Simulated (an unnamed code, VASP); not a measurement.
# La2O3: VASP beside the unnamed code, part 2 of 3

Wanted: the spread between two codes on one cell, functional and k mesh. The cell is taken from a series of runs on this material, whose earlier steps may have relaxed, scaled, displaced or heated it; both programs get it as it stands.

VASP 6.6.1 and the unnamed code.

So far: The starting structure; VASP: zone-centre phonons, LDA.

### 2. VASP: zone-centre phonons, LDA (continued)

Level of this step: LDA; plane waves and PAW (O, La) (VASP).

Parts of OUTCAR (step 2):

```text
ion  position               nearest neighbor table
   1  0.667  0.333  0.357-   5 2.32   5 2.32   5 2.32   4 2.45
   2  0.333  0.667  0.643-   4 2.32   4 2.32   4 2.32   5 2.45
   3  0.000  0.000  0.000-   5 2.70   4 2.70   4 2.70   5 2.70   4 2.70   5 2.70
   4  0.667  0.333  0.753-   2 2.32   2 2.32   2 2.32   1 2.45   3 2.70   3 2.70   3 2.70
   5  0.333  0.667  0.247-   1 2.32   1 2.32   1 2.32   2 2.45   3 2.70   3 2.70   3 2.70

  LATTYP: Found a hexagonal cell.
 ALAT       =     3.8460520086
 C/A-ratio  =     1.6091185894

 Subroutine GETGRP returns: Found 12 space group operations
 (whereof 12 operations were pure point group operations)

The static configuration has the point symmetry D_3d.

 Found     43 irreducible k-points:

   k-points           NKPTS =     43   k-points in BZ     NKDIM =     43   number of bands    NBANDS=     26

   dimension x,y,z NGX =    32 NGY =   32 NGZ =   50
   dimension x,y,z NGXF=    64 NGYF=   64 NGZF=  100

   ENCUT  =  600.0 eV  44.10 Ry    6.64 a.u.   7.68  7.68 12.36*2*pi/ulx,y,z

   NELECT =      40.0000    total number of electrons

 k-points in reciprocal lattice and weights: Automatic mesh
   0.00000000  0.00000000  0.00000000       0.003
   0.11111111  0.00000000  0.00000000       0.019
   0.22222222 -0.00000000  0.00000000       0.019
   0.33333333  0.00000000  0.00000000       0.019
   0.44444444 -0.00000000  0.00000000       0.019
   0.11111111  0.11111111  0.00000000       0.019
   0.22222222  0.11111111  0.00000000       0.037
   0.33333333  0.11111111  0.00000000       0.037
   0.44444444  0.11111111  0.00000000       0.019
[...]
0.33333333  0.22222222  0.50000000       0.037
   0.33333333  0.33333333  0.50000000       0.006

 average (electrostatic) potential at core
       1 -67.9796       2 -67.9796       3 -67.5278       4 -94.6084       5 -94.6084

 Eigenvectors and eigenvalues of the dynamical matrix
 ----------------------------------------------------

   1 f  =   13.138699 THz    82.552880 2PiTHz  438.259824 cm-1    54.337268 meV
             X         Y         Z           dx          dy          dz
      1.923026  1.110260  2.212291    -0.000000   -0.000000    0.546648
     -0.000000  2.220519  3.976463    -0.000000    0.000000    0.546648
      0.000000  0.000000  0.000000     0.000000    0.000000   -0.624236
      1.923026  1.110260  4.660386     0.000000   -0.000000   -0.079629
      0.000000  2.220519  1.528368     0.000000    0.000000   -0.079629

   2 f  =   12.260300 THz    77.033739 2PiTHz  408.959598 cm-1    50.704505 meV
             X         Y         Z           dx          dy          dz
      1.923026  1.110260  2.212291     0.697580    0.000001   -0.000000
     -0.000000  2.220519  3.976463    -0.697580   -0.000001    0.000000
      0.000000  0.000000  0.000000    -0.000000   -0.000000   -0.000000
      1.923026  1.110260  4.660386     0.115683    0.000000   -0.000000
      0.000000  2.220519  1.528368    -0.115683   -0.000000   -0.000000

   3 f  =   12.260300 THz    77.033739 2PiTHz  408.959598 cm-1    50.704505 meV
             X         Y         Z           dx          dy          dz
      1.923026  1.110260  2.212291     0.000001   -0.697580    0.000000
     -0.000000  2.220519  3.976463    -0.000001    0.697580   -0.000000
      0.000000  0.000000  0.000000     0.000000   -0.000000    0.000000
      1.923026  1.110260  4.660386     0.000000   -0.115683    0.000000
      0.000000  2.220519  1.528368    -0.000000    0.115683    0.000000

   4 f  =   11.892411 THz    74.722219 2PiTHz  396.688116 cm-1    49.183036 meV
             X         Y         Z           dx          dy          dz
      1.923026  1.110260  2.212291    -0.000000   -0.000000   -0.684135
     -0.000000  2.220519  3.976463     0.000000    0.000000    0.684135
      0.000000  0.000000  0.000000    -0.000000   -0.000000   -0.000000
      1.923026  1.110260  4.660386    -0.000000   -0.000000   -0.178771
      0.000000  2.220519  1.528368    -0.000000   -0.000000    0.178771

   5 f  =   11.116370 THz    69.846211 2PiTHz  370.802183 cm-1    45.973591 meV
             X         Y         Z           dx          dy          dz
      1.923026  1.110260  2.212291     0.659517    0.000004    0.000000
     -0.000000  2.220519  3.976463     0.659517    0.000004    0.000000
      0.000000  0.000000  0.000000    -0.254661   -0.000002   -0.000000
      1.923026  1.110260  4.660386    -0.180585   -0.000001   -0.000000
      0.000000  2.220519  1.528368    -0.180585   -0.000001   -0.000000

   6 f  =   11.116370 THz    69.846211 2PiTHz  370.802183 cm-1    45.973591 meV
             X         Y         Z           dx          dy          dz
      1.923026  1.110260  2.212291    -0.000004    0.659517    0.000000
     -0.000000  2.220519  3.976463    -0.000004    0.659517    0.000000
      0.000000  0.000000  0.000000     0.000002   -0.254661   -0.000000
      1.923026  1.110260  4.660386     0.000001   -0.180585   -0.000000
      0.000000  2.220519  1.528368     0.000001   -0.180585   -0.000000

   7 f  =    5.732995 THz    36.021470 2PiTHz  191.232129 cm-1    23.709752 meV
             X         Y         Z           dx          dy          dz
      1.923026  1.110260  2.212291    -0.000000    0.000000    0.389962
     -0.000000  2.220519  3.976463     0.000000   -0.000000    0.389962
      0.000000  0.000000  0.000000     0.000000    0.000000    0.749171
      1.923026  1.110260  4.660386    -0.000000   -0.000000   -0.259424
      0.000000  2.220519  1.528368    -0.000000    0.000000   -0.259424

   8 f  =    5.570532 THz    35.000684 2PiTHz  185.812940 cm-1    23.037858 meV
             X         Y         Z           dx          dy          dz
      1.923026  1.110260  2.212291     0.000000    0.000000   -0.178771
     -0.000000  2.220519  3.976463     0.000000    0.000000    0.178771
      0.000000  0.000000  0.000000     0.000000    0.000000   -0.000000
      1.923026  1.110260  4.660386    -0.000000   -0.000000    0.684135
      0.000000  2.220519  1.528368    -0.000000   -0.000000   -0.684135

   9 f  =    5.499683 THz    34.555527 2PiTHz  183.449679 cm-1    22.744851 meV
             X         Y         Z           dx          dy          dz
      1.923026  1.110260  2.212291    -0.125633   -0.000001   -0.000000
     -0.000000  2.220519  3.976463    -0.125633   -0.000001    0.000000
      0.000000  0.000000  0.000000    -0.940662   -0.000006    0.000000
      1.923026  1.110260  4.660386     0.204435    0.000001    0.000000
      0.000000  2.220519  1.528368     0.204435    0.000001   -0.000000

  10 f  =    5.499683 THz    34.555527 2PiTHz  183.449679 cm-1    22.744851 meV
             X         Y         Z           dx          dy          dz
      1.923026  1.110260  2.212291    -0.000001    0.125633    0.000000
     -0.000000  2.220519  3.976463    -0.000001    0.125633   -0.000000
      0.000000  0.000000  0.000000    -0.000006    0.940662   -0.000000
      1.923026  1.110260  4.660386     0.000001   -0.204435   -0.000000
      0.000000  2.220519  1.528368     0.000001   -0.204435    0.000000

  11 f  =    3.069858 THz    19.288489 2PiTHz  102.399454 cm-1    12.695908 meV
             X         Y         Z           dx          dy          dz
      1.923026  1.110260  2.212291    -0.115683    0.000022    0.000000
     -0.000000  2.220519  3.976463     0.115683   -0.000022    0.000000
      0.000000  0.000000  0.000000    -0.000000    0.000000    0.000000
      1.923026  1.110260  4.660386     0.697580   -0.000132    0.000000
      0.000000  2.220519  1.528368    -0.697580    0.000132    0.000000

  12 f  =    3.069858 THz    19.288489 2PiTHz  102.399454 cm-1    12.695908 meV
             X         Y         Z           dx          dy          dz
      1.923026  1.110260  2.212291     0.000022    0.115683   -0.000000
     -0.000000  2.220519  3.976463    -0.000022   -0.115683   -0.000000
      0.000000  0.000000  0.000000     0.000000   -0.000000   -0.000000
      1.923026  1.110260  4.660386    -0.000132   -0.697580    0.000000
      0.000000  2.220519  1.528368     0.000132    0.697580   -0.000000

  13 f/i=    0.000690 THz     0.004335 2PiTHz    0.023012 cm-1     0.002853 meV
             X         Y         Z           dx          dy          dz
      1.923026  1.110260  2.212291     0.000000    0.000000   -0.221598
     -0.000000  2.220519  3.976463     0.000000    0.000000   -0.221598
      0.000000  0.000000  0.000000     0.000000    0.000000   -0.221523
      1.923026  1.110260  4.660386     0.000000    0.000000   -0.652961
      0.000000  2.220519  1.528368     0.000000    0.000000   -0.652961

  14 f/i=    0.015566 THz     0.097807 2PiTHz    0.519240 cm-1     0.064378 meV
             X         Y         Z           dx          dy          dz
      1.923026  1.110260  2.212291    -0.221020   -0.020090   -0.000000
     -0.000000  2.220519  3.976463    -0.221020   -0.020090   -0.000000
      0.000000  0.000000  0.000000    -0.223361   -0.020303   -0.000000
      1.923026  1.110260  4.660386    -0.649698   -0.059055   -0.000000
      0.000000  2.220519  1.528368    -0.649698   -0.059055   -0.000000

  15 f/i=    0.015566 THz     0.097807 2PiTHz    0.519240 cm-1     0.064378 meV
             X         Y         Z           dx          dy          dz
      1.923026  1.110260  2.212291     0.020090   -0.221020   -0.000000
     -0.000000  2.220519  3.976463     0.020090   -0.221020   -0.000000
      0.000000  0.000000  0.000000     0.020303   -0.223361   -0.000000
      1.923026  1.110260  4.660386     0.059055   -0.649698   -0.000000
      0.000000  2.220519  1.528368     0.059055   -0.649698   -0.000000

 MACROSCOPIC STATIC DIELECTRIC TENSOR IONIC CONTRIBUTION
 ------------------------------------------------------
          20.559423    -0.000000    -0.000000
          -0.000000    20.559423    -0.000000
          -0.000000    -0.000000    22.549713
 ------------------------------------------------------

 ELASTIC MODULI CONTR FROM IONIC RELAXATION (kBar)
 Direction    XX          YY          ZZ          XY          YZ          ZX
 --------------------------------------------------------------------------------
 XX        -487.0420    262.1268    -91.6369      0.0000    222.9495     -0.0000
 YY         262.1268   -487.0420    -91.6369     -0.0000   -222.9495      0.0000
 ZZ         -91.6369    -91.6369   -201.0523     -0.0000     -0.0000      0.0000
 XY           0.0000     -0.0000     -0.0000   -374.5844     -0.0000    230.4722
 YZ         222.9495   -222.9495     -0.0000     -0.0000   -167.9365      0.0000
 ZX          -0.0000      0.0000      0.0000    230.4722      0.0000   -174.7785
 --------------------------------------------------------------------------------

 PIEZOELECTRIC TENSOR IONIC CONTR  for field in x, y, z        (C/m^2)
          XX          YY          ZZ          XY          YZ          ZX
  --------------------------------------------------------------------------------
  x     0.00000    -0.00000     0.00000     0.00000    -0.00000     0.00000
  y    -0.00000     0.00000    -0.00000    -0.00000     0.00000    -0.00000
  z     0.00000     0.00000     0.00000    -0.00000    -0.00000     0.00000
```

(Continued in part 3 of 3.)

[Lines on the potential files, build, host, timing and source positions are cut from VASP's logs without a mark.]

[Logs are printed without paths, hosts, clocks, repeated set-up lines and the standing remarks that a program may print on its own settings, such as how far it seeks lower states.]

[Hosts, paths, dates, database ids (printed as entryN), source tags and the programs' standing remarks are cut or masked in the printed files.]

[VASP runs that did not converge can be left out without a line of their own.]
